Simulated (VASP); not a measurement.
MnCrAs:

```
As Mn Cr
1.0
     3.57799    0.00000    0.00000
     0.00000    3.57799    0.00000
     0.00000    0.00000    6.12627
As Mn Cr
2 2 2
Cartesian
  1.7890 0.0000 4.4603
  0.0000 1.7890 1.6660
  1.7890 1.7890 0.0000
  0.0000 0.0000 0.0000
  1.7890 0.0000 2.0505
  0.0000 1.7890 4.0757
```

The cell comes from a database or a generator and needn't be the stable form of this composition.

* Program: VASP 6.6.1
* Task: relaxation of cell and atoms
* Functional: BEEF-vdW
* Potentials or basis: VASP PAW PBE potentials, release 64 (As, Mn_pv, Cr_pv)
* Cutoff: 600 eV
* k mesh: 6 × 6 × 4
* Occupations: fermi-dirac, width 0.05 eV
* Spin: collinear spin, ferromagnetic start
* Starting moments: [0.0, 0.0, 4.0, 4.0, 3.0, 3.0] μB

At the start: pressure 3.6 GPa; volume 13.07 Å³/atom.

How do energy, volume and symmetry change on relaxing?

Over 12 steps the energy falls by 25.9 meV/atom and the volume is 13.75 Å³/atom (+5.2 %); space group P4/nmm (No. 129, to 0.05 Å); moment 9.15 μB per cell.

Step by step:
| step | energy change (eV) | largest force (eV/Å) | pressure (GPa) | volume (Å³) |
| --- | --- | --- | --- | --- |
| 1 | 0.0000 | 0.5183 | 3.61 | 78.43 |
| 2 | -0.0628 | 0.5360 | -1.20 | 81.82 |
| 3 | -0.0630 | 0.5325 | -1.44 | 81.96 |
| 4 | -0.1081 | 0.3463 | -1.43 | 82.25 |
| 5 | -0.1451 | 0.0860 | -0.74 | 82.76 |
| 6 | -0.1513 | 0.1358 | 1.11 | 81.77 |
| 7 | -0.1534 | 0.0868 | 0.51 | 82.10 |
| 8 | -0.1550 | 0.0480 | -0.09 | 82.60 |
| 9 | -0.1550 | 0.0459 | -0.01 | 82.55 |
| 10 | -0.1552 | 0.0131 | -0.06 | 82.56 |
| 11 | -0.1552 | 0.0141 | -0.06 | 82.56 |
| 12 | -0.1552 | 0.0036 | 0.06 | 82.49 |

Final structure:
```cif
data_structure
_symmetry_space_group_name_H-M 'P 1'
_symmetry_Int_Tables_number 1
_cell_length_a 3.5742
_cell_length_b 3.5742
_cell_length_c 6.4572
_cell_angle_alpha 90.000
_cell_angle_beta 90.000
_cell_angle_gamma 90.000
_cell_volume 82.49
loop_
_atom_site_label
_atom_site_type_symbol
_atom_site_fract_x
_atom_site_fract_y
_atom_site_fract_z
_atom_site_occupancy
As1 As 0.50000 0.00000 0.73586 1
As2 As 0.00000 0.50000 0.26414 1
Mn1 Mn 0.50000 0.50000 0.00000 1
Mn2 Mn 0.00000 0.00000 0.00000 1
Cr1 Cr 0.50000 0.00000 0.35741 1
Cr2 Cr 0.00000 0.50000 0.64259 1
```

Caveat: the PAW data sets were made with another functional, which shifts forces and pressure a little; only a ferromagnetic start was run, and an antiferromagnetic order may lie lower in energy.

The BEEF-vdW cell relaxation behind this (6 atoms in its input) took 29 min of wall time on one MPI rank of AMD EPYC 9R14 (Zen 4). The command was `mpirun -np 1 vasp_std > vasp.out`. The host was shared with other jobs.
